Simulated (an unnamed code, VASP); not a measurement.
# TaS2: VASP beside the unnamed code

One calculation is typed for both programs; each brings its own data sets and cutoff. How far apart do they land? The cell is taken from a series of VASP runs on this material, whose earlier steps may have relaxed, scaled or displaced it; both programs get it as it stands.

Program: the unnamed code. Level of theory: plane waves, with VASP 6.6.1 beside it; band structure at HSE06. Results are calculated unless marked as measured.

### 1. Set-up

It takes space group P-3m1 (No. 164, trigonal). Conventional cell: a = 3.366 Å, b = 3.366 Å, c = 5.897 Å, α = 90.00°, β = 90.00°, γ = 120.00°. Nearest to Ta lie 6 S at 2.46 Å. Nearest to S lie 3 Ta at 2.46 Å. Farther neighbours and most contacts between anions are not listed.

### 2. The unnamed code: band structure, HSE06

The unnamed code runs on its default PAW (the set named soft_2) files.

With cell and atoms fixed, the geometry can't cause a difference; cores, projectors, grids and the points listed under the comparison can.

input.yaml reads:

```yaml
crystal:
  lattice:
    - [3.3660002125, 0.0, 0.0]
    - [-1.6830001063, 2.9150416932, 0.0]
    - [0.0, 0.0, 5.8975]
  atoms:
    - { symbol: Ta, position: [0.0, 0.0, 0.0] }
    - { symbol: S, position: [0.6666666667, 0.3333333333, 0.7436477005] }
    - { symbol: S, position: [0.3333333333, 0.6666666667, 0.2563522995] }
hamiltonian:
  xc: { exchange: pbe, correlation: pbe, exx: { coeff: 0.25, omega: 0.2 } }
  pseudopotentials: { kind: paw }
kpoints:
  mp_grid: { grid: [5, 5, 3] }
  band_path:
    path:
      - [0.0, 0.0, 0.0]
      - [0.44444, 0.0, 0.0]
      - [0.38889, 0.22222, 0.0]
      - [0.18519, 0.18519, 0.0]
      - [0.0, 0.0, 0.11111]
      - [0.0, 0.0, 0.5]
      - [0.44444, 0.0, 0.5]
      - [0.38889, 0.22222, 0.5]
      - [0.18519, 0.18519, 0.5]
      - [0.5, 0.0, 0.38889]
      - [0.33333, 0.33333, 0.0]
      - [0.33333, 0.33333, 0.5]
    npoints: 1
scf:
  occupations: { method: gaussian, width: 0.03 }
  n_extra_bands: 7
output:
  forces: true
  stress: true
  eigenvalues: true
  write_density: true
  write_potential: true
  elf: true
  volumetric_format: npy
```

Command:

```console
> dft run input.yaml --threads 4 --pin off --max-ram 9216MiB --backend cpu --events-out ev --progress --plain --runs-dir out
```

Numbers of over 12 decimals in the logs are rounded to 6 here.

Output:

```text
Warning: output.stress: scf.convergence.dr2_threshold = 1e-7 eV (the SCF's general default) is looser than the 3e-10 eV advised for a printed stress (1e-10 eV for each atom of the cell: 3). What an SCF threshold leaves in a stress goes as its square root, and in the free energy as the threshold itself, and one threshold admits the most on a small cell: [figures from the program's tests cut] Set scf.convergence.dr2_threshold to 3e-10 eV or tighter. The threshold is an SCF's pass mark: one that does not reach it within its budget of iterations ends unconverged, or closes short of it on a stop that the run arms, and scf.convergence.dr2_threshold's page says what that costs each kind of run
Warning: output.stress: scf.exx.energy_threshold = 1e-6 eV is looser than the 3e-8 eV advised for a stress under a hybrid functional (1e-8 eV for each atom of the cell: 3). Every SCF of the exchange loop can meet its threshold on dr2 while the loop round them stops early: no threshold on dr2 bounds what that leaves in the stress. Set scf.exx.energy_threshold to 3e-8 eV or tighter. The threshold is the loop's pass mark: a loop that does not reach it within its budget of cycles ends unconverged, and scf.exx.energy_threshold's page has the law
scf.n_extra_bands = 7 over 13 filled bands (N_el = 25.0): the run solves 20 bands
Engine: dft, aarch64-unknown-linux-gnu
Pseudopotentials: kind: paw
Pseudopotential: Ta, paw, valence charge 13, recommended cutoff 420 eV (normal), Ta.paw
Pseudopotential: S, paw, valence charge 6, recommended cutoff 420 eV (normal), S.paw
Functional definition: unnamed
  parameter a_1 = 0.25
  parameter omega_1 = 0.2/angstrom
  exchange = pbe_x + (-a_1)*pbe_x_sr(omega_1) + a_1*exact_x_sr(omega_1)
  correlation = pbe_c
Crystal: 3 atoms, lattice volume = 57.866 Å³
Basis set: ecut = 420 eV, 1135 PW (Γ), exchange–correlation on 48×48×80 points (8 copies of the dense FFT grid, shifted against one another)
Bands: 20, of which v1, the nominal top of the filled ones, is band 13 counted from 1 (12 counted from 0)
Symmetry: 12 space group operations
Space group: P-3m1 (ITA 164), of the structure as read, at distance tolerance 3.9e-5 Å
k-points: 12 of 75
Non-local potential: Ta, projectors of the file, l = 0: 3, l = 1: 2, l = 2: 2, l = 3: 1
Non-local potential: S, projectors of the file, l = 0: 2, l = 1: 2, l = 2: 2
PAW form: soft (Blöchl's): semilocal exchange-correlation on the pseudo side does not see the compensation charge
PAW frozen core: Ta, regenerated for the run's functional, and the local potential with it (the file was generated under x = pbe(κ = 0.804, μ = 0.219515), c = pbe(β = 0.066725))
PAW frozen core: S, regenerated for the run's functional, and the local potential with it (the file was generated under x = pbe(κ = 0.804, μ = 0.219515), c = pbe(β = 0.066725))
PAW one-centre angular grid: Ta, 590 points (default); XC on 64 Gauss nodes
PAW one-centre angular grid: S, 110 points (default); XC on 64 Gauss nodes
Initial density: superposition of atomic densities (neutral atoms: chi_scale 0, normalization atom), corrected by the library's trained network
Initial wavefunctions: pseudopotential atomic-orbital guess
Functional: x = pbe(κ = 0.804, μ = 0.219515), c = pbe(β = 0.066725), warm-up for x = pbe(κ = 0.804, μ = 0.219515) + 0.25 (exact − pbe) at short range (hse, ω = 0.2 Å⁻¹), c = pbe(β = 0.066725)
SCF iter   1: F=—  HF=-11739.460183 eV  |F-HF|=—  |Δ(HF+E_count)|=         —  Δρ=4.30e-3  dr2=1.88e-2  ethr=1.77e-3  ⟨swp⟩=9.9  Hψ=1129  notcnv=0
preconditioner: auto → none  [insulator: Δε(μ)=0.240 eV  Ē_g=10.640 eV  σ=0.030 eV  W_gap=0.66  n_scr=10 (ndim 8)  ℏωp=20.1 eV  f_vac=0.010  D(μ)=2.22/eV (n_scr^D=22)]
iter 2 solved again at ethr=6.40e-6 eV; its pass at ethr=7.52e-5 eV (dr2=1.60e-3 eV) is discarded
SCF iter   2: F=—  HF=-11739.455402 eV  |F-HF|=—  |Δ(HF+E_count)|=   4.78e-3  Δρ=1.62e-3  dr2=1.58e-3  ethr=6.40e-6  ⟨swp⟩=2.3  Hψ=995  notcnv=0  defer=1
SCF iter   3: F=—  HF=-11739.455329 eV  |F-HF|=—  |Δ(HF+E_count)|=   7.32e-5  Δρ=6.04e-4  dr2=4.63e-4  ethr=6.32e-6  ⟨swp⟩=3.0  Hψ=548  notcnv=0
SCF iter   4: F=—  HF=-11739.455304 eV  |F-HF|=—  |Δ(HF+E_count)|=   2.52e-5  Δρ=2.20e-4  dr2=1.12e-5  ethr=1.85e-6  ⟨swp⟩=3.0  Hψ=428  notcnv=0
SCF iter   5: F=—  HF=-11739.455322 eV  |F-HF|=—  |Δ(HF+E_count)|=   1.77e-5  Δρ=3.91e-5  dr2=8.42e-7  ethr=4.47e-8  ⟨swp⟩=3.3  Hψ=494  notcnv=0
SCF iter   6: F=—  HF=-11739.455321 eV  |F-HF|=—  |Δ(HF+E_count)|=   2.85e-7  Δρ=1.43e-5  dr2=1.04e-7  ethr=3.37e-9  ⟨swp⟩=2.8  Hψ=416  notcnv=0
SCF iter   7: F=—  HF=-11739.455321 eV  |F-HF|=—  |Δ(HF+E_count)|=   1.09e-8  Δρ=3.46e-6  dr2=1.00e-8  ethr=4.15e-10  ⟨swp⟩=3.1  Hψ=500  notcnv=0
SCF iter   8: F=—  HF=-11739.455321 eV  |F-HF|=—  |Δ(HF+E_count)|=   2.92e-9  Δρ=1.25e-6  dr2=1.03e-9  ethr=4.00e-11  ⟨swp⟩=3.0  Hψ=446  notcnv=0
SCF iter   9: F=-11739.455321 eV  HF=-11739.455321 eV  |F-HF|=1.09e-11  |Δ(HF+E_count)|=  2.91e-10  Δρ=1.34e-7  dr2=7.79e-12  ethr=4.13e-12  ⟨swp⟩=3.0  Hψ=490  notcnv=0
SCF 1 converged in 9 iterations: F = -11739.455321 eV  dr2 = 7.79e-12
  greatest PAW one-centre occupation: 0.998 electrons in one spin orbital (limit 2), on the Ta atom at site 0 (counted from 0), in its partial waves of l = 0
Initial density: handed on by an earlier stage of this run
Initial wavefunctions: those handed on with the density
Functional: x = pbe(κ = 0.804, μ = 0.219515) + 0.25 (exact − pbe) at short range (hse, ω = 0.2 Å⁻¹), c = pbe(β = 0.066725)
Exchange kernel: α = 0.2500, screened, ω = 0.2000 Å⁻¹, Wigner–Seitz truncation, v(0) = 1117.4211 eV·Å³, q-mesh 5×5×3, nearest image of the exchange supercell L = 16.83 Å, pair-density grid 15×15×25, without the augmentation charges, whose exchange is taken in its separable form by FFT convolution over the k-point mesh (sized by the pseudopotential files, 20×20×40 at the most), smooth part of the exact exchange by density-matrix convolution
Frozen-core exchange: fock
[...]
preconditioner: auto → none  [insulator: Δε(μ)=0.331 eV  Ē_g=12.207 eV  σ=0.030 eV  W_gap=0.64  n_scr=10 (ndim 8)  ℏωp=20.1 eV  f_vac=0.009  D(μ)=2.03/eV (n_scr^D=22)]
[...]
SCF 2 stopped early in 9 iterations: F = -11741.153617 eV  dr2 = 3.04e-7
  Residual-converged pass: ⟨swp⟩=3.0  Hψ=479  notcnv=0  max |occ|·‖R‖ = 6.5e-6 eV (tolerance 6.7e-6 eV)  dr2=3.04e-7  dr2_onsite=9.26e-10  max |Δocc| = 3.5e-11
  greatest PAW one-centre occupation: 0.997 electrons in one spin orbital (limit 2), on the Ta atom at site 0 (counted from 0), in its partial waves of l = 0
hybrid outer 1: dexx = +6.590e-3 eV, tail = 8.39e-6 eV
Exchange kernel: α = 0.2500, screened, ω = 0.2000 Å⁻¹, Wigner–Seitz truncation, v(0) = 1117.4211 eV·Å³, q-mesh 5×5×3, nearest image of the exchange supercell L = 16.83 Å, pair-density grid 15×15×25, without the augmentation charges, whose exchange is taken in its separable form by FFT convolution over the k-point mesh (sized by the pseudopotential files, 20×20×40 at the most), smooth part of the exact exchange by density-matrix convolution
Frozen-core exchange: fock
SCF iter   1: F=—  HF=-11741.153518 eV  |F-HF|=—  |Δ(HF+E_count)|=         —  Δρ=6.63e-5  dr2=3.09e-6  ethr=1.68e-7  ⟨swp⟩=4.0  Hψ=605  notcnv=0
preconditioner: auto → none  [insulator: Δε(μ)=0.286 eV  Ē_g=12.151 eV  σ=0.030 eV  W_gap=0.64  n_scr=10 (ndim 8)  ℏωp=20.1 eV  f_vac=0.009  D(μ)=2.04/eV (n_scr^D=22)]
SCF iter   2: F=—  HF=-11741.153518 eV  |F-HF|=—  |Δ(HF+E_count)|=   5.29e-7  Δρ=1.93e-5  dr2=2.02e-6  ethr=4.77e-9  ⟨swp⟩=3.0  Hψ=460  notcnv=0
SCF iter   3: F=—  HF=-11741.153518 eV  |F-HF|=—  |Δ(HF+E_count)|=   3.74e-8  Δρ=2.03e-6  dr2=1.94e-6  ethr=3.62e-10  ⟨swp⟩=3.0  Hψ=460  notcnv=0
SCF iter   4: F=—  HF=-11741.153554 eV  |F-HF|=—  |Δ(HF+E_count)|=   3.63e-5  Δρ=2.30e-5  dr2=2.34e-7  ethr=1.01e-11  ⟨swp⟩=5.0  Hψ=927  notcnv=0
SCF iter   5: F=—  HF=-11741.153554 eV  |F-HF|=—  |Δ(HF+E_count)|=   7.64e-8  Δρ=4.15e-6  dr2=2.96e-8  ethr=1.01e-11  ⟨swp⟩=4.0  Hψ=654  notcnv=0
SCF iter   6: F=—  HF=-11741.153554 eV  |F-HF|=—  |Δ(HF+E_count)|=  9.86e-10  Δρ=6.26e-7  dr2=2.43e-8  ethr=1.01e-11  ⟨swp⟩=3.0  Hψ=443  notcnv=0
SCF iter   7: F=—  HF=-11741.153554 eV  |F-HF|=—  |Δ(HF+E_count)|=   1.65e-7  Δρ=3.69e-6  dr2=5.79e-9  ethr=1.17e-12  ⟨swp⟩=5.0  Hψ=762  notcnv=0
SCF iter   8: F=—  HF=-11741.153554 eV  |F-HF|=—  |Δ(HF+E_count)|=   1.57e-9  Δρ=1.69e-7  dr2=7.56e-10  ethr=1.17e-12  ⟨swp⟩=4.0  Hψ=546  notcnv=0
Mixer restart at iter 8: flushing history
SCF iter   9: F=-11741.153554 eV  HF=-11741.153554 eV  |F-HF|=7.09e-11  |Δ(HF+E_count)|=   4.38e-9  Δρ=7.04e-7  dr2=1.85e-10  ethr=1.00e-12  ⟨swp⟩=4.0  Hψ=567  notcnv=0
SCF 3 converged in 9 iterations: F = -11741.153554 eV  dr2 = 1.85e-10
  Residual-converged pass: ⟨swp⟩=3.0  Hψ=453  notcnv=0  max |occ|·‖R‖ = 2.3e-7 eV (tolerance 2.7e-7 eV)  dr2=1.85e-10  dr2_onsite=5.39e-12  max |Δocc| = 5.0e-13
hybrid outer 2: dexx = +2.183e-7 eV, tail = 4.56e-9 eV, Δε = 1.33e-3 eV (about 3.07e-5 eV left of the loop's levels), ΔF = 1.68e-3 eV/Å (tail 3.07e-4)
NSCF: frozen V_eff on 12 k-points
hybrid SCF converged: 2 outer / 18 inner (+9 warm-up), last move |dexx| = 2.18e-7 eV, tail = 4.56e-9 eV
Stability not checked: this state was not tested for a lower state beside it, because the functional holds exact exchange (a hybrid, or Hartree-Fock), whose exchange loop this test does not read (fock_operator; see scf.lower_state_search)
Free energy (F): -11741.153554 eV
Frozen-core exchange: fock
Harris-Foulkes:  -11741.153554 eV  (|F-HF|=7.09e-11)
Internal energy: -11741.152634 eV  (E = F + TS)
E sigma→0 (E₀):  -11741.153094 eV
Entropy (-TS):   -0.000920 eV (-0.307 meV/atom)
Fermi energy:    10.597022 eV
--- Per-component energies (eV) ---
  E_band       = -231.463663
  E_kinetic    = 577.950380
  E_local      = -1377.960546  (includes V_loc(G=0)·N_el)
  E_nonlocal   = 73.002283
  E_hartree    = 518.729412
  E_xc         = -330.280798
  E_vxc        = -302.927683  (∫ρ·V_xc dr)
  E_exx        = -58.944679  (= α·E_x^exact, valence–valence)
  E_paw        = -9621.884115  (= ΣΔE_a)
  E_vpaw       = -121.097540  (= ΣTr[D̂ρ^β])
  E_aug_tail   = 0.000140  (compensation charges beyond the density's cutoff)
  E_ewald      = -1518.225034
  E_core_change = -3.539677  (= ΣΔE_core)
  E_smearing   = -0.000920  (= −TS)
  E_closure    = 0.000000  (closes the sum)
  Σ components = -11741.153554   (vs F -11741.153554, Δ=-1.82e-12)
--- Forces (eV/Å), atoms counted from 1 ---
  atom   1  Ta    -0.00000000    -0.00000000     0.00000000
  atom   2  S      0.00000000    -0.00000000     0.14883053
  atom   3  S     -0.00000000     0.00000000    -0.14883053
  max |Σ_I F_I| component: 5.25e-31 eV/Å
--- Stress (GPa, compression-positive) ---
        0.878971       0.000000       0.000000
        0.000000       0.878971      -0.000000
        0.000000      -0.000000       1.415339
  P = ⅓ Tr σ = 1.0578 GPa (10.578 kbar)
--- Band table (eV; the first three rows and the last of 12) ---
  k-point 0: bands = [... 9 lower, 8.6140, 9.2774, 9.2774, 10.6375, 10.6375, 10.7759, 14.8167, 14.8167, ... 3 higher]
  k-point 1: bands = [... 9 lower, 6.7684, 9.1501, 9.1501, 10.6046, 10.6046, 11.6499, 15.1680, 15.1680, ... 3 higher]
  k-point 2: bands = [... 9 lower, 6.2906, 8.0197, 8.3976, 10.1691, 11.9270, 12.0310, 14.7865, 14.9956, ... 3 higher]
  k-point 11: bands = [... 9 lower, 5.6692, 6.0086, 6.7977, 10.8434, 12.9399, 13.2634, 14.8830, 16.3566, ... 3 higher]
```

It took 21 s on 4 threads of Arm Neoverse V2, shared host; peak memory 0.86 GiB.

(Part 1 of 2 ends here.)

[Lines on the potential files, build, host, timing and source positions are cut from VASP's logs without a mark.]

[Logs are printed without paths, hosts, clocks, repeated set-up lines and the standing remarks that a program may print on its own settings, such as how far it seeks lower states.]

[Hosts, paths, dates, database ids (printed as entryN), source tags and the programs' standing remarks are cut or masked in the printed files.]
